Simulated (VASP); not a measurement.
Ag3Pt4, 7 atoms in the cell. The cell holds a slab with vacuum, 7 atoms: a = 2.795 Å, b = 2.795 Å, c = 29.239 Å, α = 90.00°, β = 90.00°, γ = 120.00°. 

* Program: VASP 6.6.1
* Task: work function
* Functional: LDA
* Potentials or basis: VASP PAW LDA potentials, release 64 (Pt, Ag)
* Cutoff: 450 eV
* k mesh: 8 × 8 × 1
* Occupations: fermi-dirac, width 0.05 eV
* Spin: no spin polarisation
* Dipole correction: yes
* Further INCAR settings: ALGO = Fast; EDIFF = 1e-06; NBANDS = 60

Potentials or basis: VASP PAW LDA potentials, release 64 (Pt, Ag).

Run with:

```sh
$ cat potpaw_LDA.64/Pt/POTCAR potpaw_LDA.64/Ag/POTCAR > POTCAR
$ mpirun -np 1 vasp_std > vasp.out
```

Hardware: 1 thread of Intel(R) Xeon(R) 6975P-C (Granite Rapids), on a shared host.

**Question.** How long does it take, and how much memory?

**Answer.** It took 91 s on 1 thread of Intel(R) Xeon(R) 6975P-C (Granite Rapids), on a shared host, peak memory 0.25 GiB. Counts: scf iterations 25, k points 10.
